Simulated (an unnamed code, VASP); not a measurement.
## Cross-check of Bi2S3 (Bismuthinite) between VASP and the unnamed code

Aim: how closely do two programs agree when they are given the same cell, functional and k mesh? The cell is taken from a series of runs on this material, whose earlier steps may have relaxed, scaled, displaced or heated it; both programs get it as it stands.

Program: the unnamed code. Level of theory: plane waves, with VASP 6.6.1 beside it; PBE. Results are calculated unless marked as measured.

## (1) The structure

The structure is orthorhombic, space group Pnma (No. 62). The conventional cell has a = 11.839 Å, b = 4.019 Å, c = 11.191 Å, α = 90.00°, β = 90.00°, γ = 90.00°. Bi has 6 S at 2.71 to 3.09 Å nearest. Nearest to Bi lie 5 S at 2.68 to 3.00 Å. Nearest to S lie 3 Bi at 2.71 to 3.08 Å. S has 3 Bi at 2.77 to 2.78 Å nearest. Nearest to S lie 5 Bi at 2.68 to 3.09 Å. Farther neighbours and most contacts between anions are not listed.

## (2) the unnamed code: single point, PBE

Unnamed-code runs on PAW files that the input asks for by source.

A single point takes one fixed geometry, so differences don't come from the geometry; what else differs is listed under the comparison.

input.yaml

```yaml
crystal:
  lattice:
    - [11.8391703228, 0.0, 0.0]
    - [0.0, 8.03853682, 0.0]
    - [0.0, 0.0, 11.1912546555]
  atoms:
    - { symbol: Bi, position: [0.5165, 0.125, 0.1748] }
    - { symbol: Bi, position: [0.5165, 0.625, 0.1748] }
    - { symbol: Bi, position: [0.9835, 0.375, 0.6748] }
    - { symbol: Bi, position: [0.9835, 0.875, 0.6748] }
    - { symbol: Bi, position: [0.0165, 0.125, 0.3252] }
    - { symbol: Bi, position: [0.0165, 0.625, 0.3252] }
    - { symbol: Bi, position: [0.4835, 0.375, 0.8252] }
    - { symbol: Bi, position: [0.4835, 0.875, 0.8252] }
    - { symbol: Bi, position: [0.6596, 0.375, 0.4655] }
    - { symbol: Bi, position: [0.6596, 0.875, 0.4655] }
    - { symbol: Bi, position: [0.8404, 0.125, 0.9655] }
    - { symbol: Bi, position: [0.8404, 0.625, 0.9655] }
    - { symbol: Bi, position: [0.1596, 0.375, 0.0345] }
    - { symbol: Bi, position: [0.1596, 0.875, 0.0345] }
    - { symbol: Bi, position: [0.3404, 0.125, 0.5345] }
    - { symbol: Bi, position: [0.3404, 0.625, 0.5345] }
    - { symbol: S, position: [0.623, 0.375, 0.0575] }
    - { symbol: S, position: [0.623, 0.875, 0.0575] }
    - { symbol: S, position: [0.877, 0.125, 0.5575] }
    - { symbol: S, position: [0.877, 0.625, 0.5575] }
    - { symbol: S, position: [0.123, 0.375, 0.4425] }
    - { symbol: S, position: [0.123, 0.875, 0.4425] }
    - { symbol: S, position: [0.377, 0.125, 0.9425] }
    - { symbol: S, position: [0.377, 0.625, 0.9425] }
    - { symbol: S, position: [0.7153, 0.125, 0.3063] }
    - { symbol: S, position: [0.7153, 0.625, 0.3063] }
    - { symbol: S, position: [0.7847, 0.375, 0.8063] }
    - { symbol: S, position: [0.7847, 0.875, 0.8063] }
    - { symbol: S, position: [0.2153, 0.125, 0.1937] }
    - { symbol: S, position: [0.2153, 0.625, 0.1937] }
    - { symbol: S, position: [0.2847, 0.375, 0.6937] }
    - { symbol: S, position: [0.2847, 0.875, 0.6937] }
    - { symbol: S, position: [0.4508, 0.375, 0.373] }
    - { symbol: S, position: [0.4508, 0.875, 0.373] }
    - { symbol: S, position: [0.0492, 0.125, 0.873] }
    - { symbol: S, position: [0.0492, 0.625, 0.873] }
    - { symbol: S, position: [0.9508, 0.375, 0.127] }
    - { symbol: S, position: [0.9508, 0.875, 0.127] }
    - { symbol: S, position: [0.5492, 0.125, 0.627] }
    - { symbol: S, position: [0.5492, 0.625, 0.627] }
kpoints:
  mp_grid: { grid: [2, 4, 2] }
scf:
  occupations: { method: fermi_dirac, width: 0.02 }
  n_extra_bands: 24
hamiltonian:
  xc: pbe
  pseudopotentials: { kind: paw, source: dft }
output:
  forces: true
  core_levels:
    shells: { S: ["2s"], Bi: ["4f"] }
    counted_from: conduction_bottom
    add_spin: false
```

Started as:

```bash
dft run input.yaml --threads 4 --pin off --max-ram 14336MiB --backend cpu --events-out ev --progress --plain --runs-dir out
```

Numbers of over 12 decimals in the logs are rounded to 6 here.

The program printed:

```text
scf.n_extra_bands = 24 over 256 filled bands (N_el = 512.0): the run solves 280 bands
Engine: dft, aarch64-unknown-linux-gnu
Pseudopotentials: kind: paw
Pseudopotential: Bi, paw, valence charge 23, recommended cutoff 500 eV (normal), Bi.paw
Pseudopotential: S, paw, valence charge 6, recommended cutoff 510 eV (normal), S.paw
Functional definition: PBE
  parameter kappa = 0.804
  parameter beta = 0.066725
  exchange = pbe_x(kappa = kappa, mu = beta*pi^2/3)
  correlation = pbe_c(beta = beta)
Crystal: 40 atoms, lattice volume = 1065.067 Å³
Basis set: ecut = 510 eV, 27903 PW (Γ), exchange–correlation on 200×144×192 points (8 copies of the dense FFT grid, shifted against one another)
Bands: 280, of which v1, the nominal top of the filled ones, is band 256 counted from 1 (255 counted from 0)
Symmetry: 16 space group operations
Space group: Pnma (ITA 62), of the structure as read, at distance tolerance 1.0e-4 Å
k-points: 12 of 16
Non-local potential: Bi, projectors of the file, l = 0: 3, l = 1: 3, l = 2: 3, l = 3: 2
Non-local potential: S, projectors of the file, l = 0: 2, l = 1: 2, l = 2: 2
PAW form: soft (Blöchl's): semilocal exchange-correlation on the pseudo side does not see the compensation charge
PAW one-centre angular grid: Bi, 590 points (default); XC on 64 Gauss nodes
PAW one-centre angular grid: S, 110 points (default); XC on 64 Gauss nodes
Initial density: superposition of atomic densities (chi_scale 0.1, normalization cell, long waves kept (reshape's long-wave potential 0.02 eV rms))
Initial wavefunctions: pseudopotential atomic-orbital guess
Functional: x = pbe(κ = 0.804, μ = 0.219515), c = pbe(β = 0.066725)
SCF iter   1: F=—  HF=-278840.676809 eV  |F-HF|=—  |Δ(HF+E_count)|=         —  Δρ=3.01e-2  dr2=1.21e1  ethr=3.10e-3  ⟨swp⟩=6.0  Hψ=12741  notcnv=0
preconditioner: auto → Resta (q_TF=auto, 2.415 Å⁻¹)  ε∞=3.2  [insulator: Δε(μ)=1.742 eV  Ē_g=15.160 eV  σ=0.020 eV  W_gap=1.00  n_scr=254 (ndim 8)  ℏωp=22.3 eV  f_vac=0.022  D(μ)=0.00/eV (n_scr^D=0)  ε∞_Penn≈3.2]
SCF iter   2: F=—  HF=-278838.111616 eV  |F-HF|=—  |Δ(HF+E_count)|=    2.57e0  Δρ=1.43e-2  dr2=1.80e0  ethr=2.37e-3  ⟨swp⟩=2.0  Hψ=4511  notcnv=0  defer=218
SCF iter   3: F=—  HF=-278838.012170 eV  |F-HF|=—  |Δ(HF+E_count)|=   9.94e-2  Δρ=5.00e-3  dr2=2.27e-1  ethr=3.52e-4  ⟨swp⟩=3.0  Hψ=5519  notcnv=0  defer=218
SCF iter   4: F=—  HF=-278838.055829 eV  |F-HF|=—  |Δ(HF+E_count)|=   4.37e-2  Δρ=9.57e-4  dr2=1.30e-2  ethr=4.43e-5  ⟨swp⟩=2.8  Hψ=4130  notcnv=0  defer=218
SCF iter   5: F=—  HF=-278838.064619 eV  |F-HF|=—  |Δ(HF+E_count)|=   8.79e-3  Δρ=4.21e-4  dr2=4.04e-3  ethr=2.54e-6  ⟨swp⟩=2.0  Hψ=4538  notcnv=0  defer=218
SCF iter   6: F=—  HF=-278838.065670 eV  |F-HF|=—  |Δ(HF+E_count)|=   1.05e-3  Δρ=2.01e-4  dr2=8.49e-4  ethr=7.89e-7  ⟨swp⟩=2.0  Hψ=4288  notcnv=0  defer=218
SCF iter   7: F=—  HF=-278838.066483 eV  |F-HF|=—  |Δ(HF+E_count)|=   8.13e-4  Δρ=8.95e-5  dr2=1.68e-4  ethr=1.66e-7  ⟨swp⟩=2.0  Hψ=4418  notcnv=0  defer=218
SCF iter   8: F=—  HF=-278838.066592 eV  |F-HF|=—  |Δ(HF+E_count)|=   1.09e-4  Δρ=2.53e-5  dr2=1.32e-5  ethr=3.29e-8  ⟨swp⟩=2.0  Hψ=4464  notcnv=0  defer=218
SCF iter   9: F=—  HF=-278838.066080 eV  |F-HF|=—  |Δ(HF+E_count)|=   5.13e-4  Δρ=8.99e-6  dr2=1.17e-6  ethr=2.58e-9  ⟨swp⟩=2.0  Hψ=4704  notcnv=0  defer=218
SCF iter  10: F=—  HF=-278838.066082 eV  |F-HF|=—  |Δ(HF+E_count)|=   2.11e-6  Δρ=3.25e-6  dr2=1.44e-7  ethr=2.29e-10  ⟨swp⟩=2.0  Hψ=5300  notcnv=0  defer=218
SCF iter  11: F=-278838.066082 eV  HF=-278838.066082 eV  |F-HF|=4.60e-9  |Δ(HF+E_count)|=   2.86e-7  Δρ=8.82e-7  dr2=7.25e-9  ethr=1.95e-11  ⟨swp⟩=10.8  Hψ=16432  notcnv=0
SCF 1 converged in 11 iterations: F = -278838.066082 eV  dr2 = 7.25e-9
  greatest PAW one-centre occupation: 1.000 electrons in one spin orbital (limit 2), on the Bi atom at site 7 (counted from 0), in its partial waves of l = 0
── core hole 1/5: 4f of Bi 0 ──
── 4f of Bi 0: 158.881 eV over the cell without the hole, in 13 iterations ──
── core hole 2/5: 4f of Bi 8 ──
── 4f of Bi 8: 158.981 eV over the cell without the hole, in 13 iterations ──
── core hole 3/5: 2s of S 16 ──
── 2s of S 16: 215.125 eV over the cell without the hole, in 12 iterations ──
── core hole 4/5: 2s of S 24 ──
── 2s of S 24: 215.239 eV over the cell without the hole, in 11 iterations ──
── core hole 5/5: 2s of S 32 ──
── 2s of S 32: 215.237 eV over the cell without the hole, in 11 iterations ──
SCF converged after 11 iterations
Free energy (F): -278838.066082 eV
Harris-Foulkes:  -278838.066082 eV  (|F-HF|=4.60e-9)
Internal energy: -278838.066082 eV  (E = F + TS)
E sigma→0 (E₀):  -278838.066082 eV
Fermi energy:    8.401555 eV
--- Per-component energies (eV) ---
  E_band       = -14457.267411
  E_kinetic    = 12132.103230
  E_local      = -106402.811948  (includes V_loc(G=0)·N_el)
  E_nonlocal   = 25239.809733
  E_hartree    = 39034.622152
  E_xc         = -13885.647283
[...]
k-point 2: bands = [... 252 lower, 7.4707, 7.5259, 7.5274, 7.5358, 9.1951, 9.5322, 9.6770, 9.7861, ... 20 higher]
  k-point 11: bands = [... 252 lower, 7.4842, 7.4842, 7.4842, 7.4842, 9.8608, 9.8608, 9.8608, 9.8608, ... 20 higher]
--- Core levels from the conduction bottom, as differences alone (as output.core_levels.counted_from types it; a hole's nearest image at 8.0 Å) ---
  the holes have no spin, as output.core_levels.add_spin types it
  atom         alike  shell      binding/eV   shift/eV difference/eV images/eV   SCF
  Bi 0             8     4f               –     +0.000       158.881         –    13
  Bi 8             8     4f               –     +0.100       158.981         –    13
  S 16             8     2s               –     +0.000       215.125         –    12
  S 24             8     2s               –     +0.114       215.239         –    11
  S 32             8     2s               –     +0.112       215.237         –    11
  the dataset of Bi with a 4f hole: scattering error 0.007 eV; free atom: Dirac core, large and small components
  the two lines of Bi's 4f: 4f5/2 +3.001 eV and 4f7/2 -2.251 eV off its levels, 3 : 4 in strength
  the dataset of S with a 2s hole: scattering error 0.001 eV (0.001 eV in the local channel); free atom: scalar-relativistic, large components (the file's core density is near none of the free atoms compared)
```

Run time: 24 min. Hardware: 4 threads of Arm Neoverse V1, shared host; peak memory 8.8 GiB.

## (3) VASP: single point, PBE

The same cell, functional, mesh and smearing now go to VASP, with its own data sets.

Lines of VASP's logs that name or quote its potential files are left out.

INCAR

```
SYSTEM = Bi2S3
PREC = Accurate
ENCUT = 400
EDIFF = 1E-06
NELM = 120
ISMEAR = -1
SIGMA = 0.02
LREAL = Auto
ALGO = Normal
GGA = PE
NBANDS = 224
LORBIT = 11
LWAVE = .FALSE.
LCHARG = .FALSE.
ISIF = 2
LASPH = .TRUE.
GGA_COMPAT = .FALSE.
EFERMI = MIDGAP
KPAR = 4
```

POSCAR

```
Bi2S3
1.0
   11.8391703228      0.0000000000      0.0000000000
    0.0000000000      8.0385368200      0.0000000000
    0.0000000000      0.0000000000     11.1912546555
Bi S
16 24
Direct
    0.5165000000      0.1250000000      0.1748000000
    0.5165000000      0.6250000000      0.1748000000
    0.9835000000      0.3750000000      0.6748000000
    0.9835000000      0.8750000000      0.6748000000
    0.0165000000      0.1250000000      0.3252000000
    0.0165000000      0.6250000000      0.3252000000
    0.4835000000      0.3750000000      0.8252000000
    0.4835000000      0.8750000000      0.8252000000
    0.6596000000      0.3750000000      0.4655000000
    0.6596000000      0.8750000000      0.4655000000
    0.8404000000      0.1250000000      0.9655000000
    0.8404000000      0.6250000000      0.9655000000
    0.1596000000      0.3750000000      0.0345000000
    0.1596000000      0.8750000000      0.0345000000
    0.3404000000      0.1250000000      0.5345000000
    0.3404000000      0.6250000000      0.5345000000
    0.6230000000      0.3750000000      0.0575000000
    0.6230000000      0.8750000000      0.0575000000
    0.8770000000      0.1250000000      0.5575000000
    0.8770000000      0.6250000000      0.5575000000
    0.1230000000      0.3750000000      0.4425000000
    0.1230000000      0.8750000000      0.4425000000
    0.3770000000      0.1250000000      0.9425000000
    0.3770000000      0.6250000000      0.9425000000
    0.7153000000      0.1250000000      0.3063000000
    0.7153000000      0.6250000000      0.3063000000
    0.7847000000      0.3750000000      0.8063000000
    0.7847000000      0.8750000000      0.8063000000
    0.2153000000      0.1250000000      0.1937000000
    0.2153000000      0.6250000000      0.1937000000
    0.2847000000      0.3750000000      0.6937000000
    0.2847000000      0.8750000000      0.6937000000
    0.4508000000      0.3750000000      0.3730000000
    0.4508000000      0.8750000000      0.3730000000
    0.0492000000      0.1250000000      0.8730000000
    0.0492000000      0.6250000000      0.8730000000
    0.9508000000      0.3750000000      0.1270000000
    0.9508000000      0.8750000000      0.1270000000
    0.5492000000      0.1250000000      0.6270000000
    0.5492000000      0.6250000000      0.6270000000
```

KPOINTS

```
Automatic mesh
0
Gamma
2 4 2
0 0 0
```

Potentials, in the order of the species: Bi_d and S (PBE family, release 64).

Started as:

```bash
mpirun -np 4 vasp_std
```

The program printed:

```text
[banner, memory and clock lines left out]
running    4 mpi-ranks, on    1 nodes
[...]
LDA part: xc-table for (Slater+PW92), standard interpolation
 POSCAR, INCAR and KPOINTS ok, starting setup
[...]
entering main loop
       N       E                     dE             d eps       ncg     rms          rms(c)
DAV:   1     0.418406363000E+04    0.41841E+04   -0.15434E+05  5424   0.152E+03
DAV:   2     0.515030483228E+03   -0.36690E+04   -0.35693E+04  5712   0.442E+02
DAV:   3    -0.131345355381E+03   -0.64638E+03   -0.61538E+03  6376   0.205E+02
DAV:   4    -0.184450681757E+03   -0.53105E+02   -0.52185E+02  6320   0.556E+01
[...]
DAV:  15    -0.174970201341E+03   -0.15667E-04   -0.23585E-05  5616   0.111E-02    0.183E-02
DAV:  16    -0.174970202759E+03   -0.14178E-05   -0.49943E-06  5048   0.524E-03    0.651E-03
DAV:  17    -0.174970202979E+03   -0.22054E-06   -0.23856E-06  4432   0.298E-03
   1 F= -.17497020E+03 E0= -.17497020E+03  d E =-.130231E-15
```

Parts of OUTCAR (step 3):

```text
  Total      -15.9348876     -4.6194305     -7.2686165      0.0000000      0.0000000      0.0000000
  in kB      -23.9708003     -6.9489944    -10.9341565      0.0000000      0.0000000      0.0000000
  external PRESSURE =     -13.9513171 kB  Pullay stress =       0.0000000 kB

 POSITION                                       TOTAL-FORCE (eV/Angst)
 -----------------------------------------------------------------------------------
      6.11493      1.00482      1.95623         0.215315      0.000000     -0.012180
      6.11493      5.02409      1.95623         0.215315      0.000000     -0.012180
     11.64382      3.01445      7.55186        -0.215315     -0.000000     -0.012180
     11.64382      7.03372      7.55186        -0.215315     -0.000000     -0.012180
      0.19535      1.00482      3.63940         0.215315      0.000000      0.012180
      0.19535      5.02409      3.63940         0.215315      0.000000      0.012180
      5.72424      3.01445      9.23502        -0.215315     -0.000000      0.012180
      5.72424      7.03372      9.23502        -0.215315     -0.000000      0.012180
      7.80912      3.01445      5.20953        -0.298304      0.000000     -0.099651
      7.80912      7.03372      5.20953        -0.298304      0.000000     -0.099651
      9.94964      1.00482     10.80516         0.298304     -0.000000     -0.099651
      9.94964      5.02409     10.80516         0.298304     -0.000000     -0.099651
      1.88953      3.01445      0.38610        -0.298304      0.000000      0.099651
      1.88953      7.03372      0.38610        -0.298304      0.000000      0.099651
[...]
-----------------------------------------------------------------------------------
    total drift:                                0.000000      0.000000      0.000000

  FREE ENERGIE OF THE ION-ELECTRON SYSTEM (eV)
  ---------------------------------------------------
  free  energy   TOTEN  =      -174.9702029791 eV

  energy  without entropy=     -174.9702029791  energy(sigma->0) =     -174.97020298

[... 3 further parts left out ...]
[key lines of the parts left out:]
E-fermi :   5.2883
```

The gap is read on the k-mesh alone, so it is an upper bound where the band edges lie off the mesh.

## (4) Differences

Known differences besides the potentials themselves: the data sets hold 512 valence electrons in the unnamed code (on PAW files that the input asks for by source) and 384 in VASP; the cutoff is 510 eV in the unnamed code and 400 eV in VASP (PREC = Accurate, projectors in real space). Total energies have different zeros and are not compared.

Both answers:

| quantity | unnamed code | VASP | difference |
| --- | --- | --- | --- |
| gap on the k mesh (eV) | 1.406 | 1.407 | 0.000 |

Forces on 10 of the 40 atoms, those with the largest forces and the largest differences (eV/Å; atoms numbered as in POSCAR):

| atom | unnamed code x, y, z | VASP x, y, z |
| --- | --- | --- |
| Bi11 | 0.286, 0.000, -0.089 | 0.298, 0.000, -0.100 |
| Bi15 | 0.286, 0.000, 0.089 | 0.298, 0.000, 0.100 |
| Bi16 | 0.286, 0.000, 0.089 | 0.298, 0.000, 0.100 |
| S34 | 0.335, 0.000, -0.060 | 0.340, 0.000, -0.058 |
| S35 | -0.335, 0.000, -0.060 | -0.340, 0.000, -0.058 |
| S36 | -0.335, 0.000, -0.060 | -0.340, 0.000, -0.058 |
| S37 | 0.335, 0.000, 0.060 | 0.340, 0.000, 0.058 |
| S38 | 0.335, 0.000, 0.060 | 0.340, 0.000, 0.058 |
| S39 | -0.335, 0.000, 0.060 | -0.340, 0.000, 0.058 |
| S40 | -0.335, 0.000, 0.060 | -0.340, 0.000, 0.058 |

The forces differ by 5.8 meV/Å r.m.s., which is 3.5 % of the r.m.s. force of 0.168 eV/Å (both taken over all components). A gap on the mesh is an upper bound, since the band edges may lie between its points; neither run holds spin-orbit coupling, which can move the band edges of a compound of Bi.

## (5) Results

| Quantity | Value |
| --- | --- |
| r.m.s. force difference (single point, PBE) | 5.8 meV/Å |

What this shows: The r.m.s. force difference is 5.8 meV/Å (single point, PBE), within the 12 meV/Å picked in this series as the mark of a large difference. The data sets hold unlike numbers of valence electrons (512 in the unnamed code and 384 in VASP), so part of the differences may come from the potentials. Such differences can come from data sets, numerical settings and the points named under the comparisons, not from the functional's error against experiment.

[Lines on the potential files, build, host, timing and source positions are cut from VASP's logs without a mark.]

[Logs are printed without paths, hosts, clocks, repeated set-up lines and the standing remarks that a program may print on its own settings, such as how far it seeks lower states.]

[Hosts, paths, dates, database ids (printed as entryN), source tags and the programs' standing remarks are cut or masked in the printed files.]

[VASP runs that did not converge can be left out without a line of their own.]
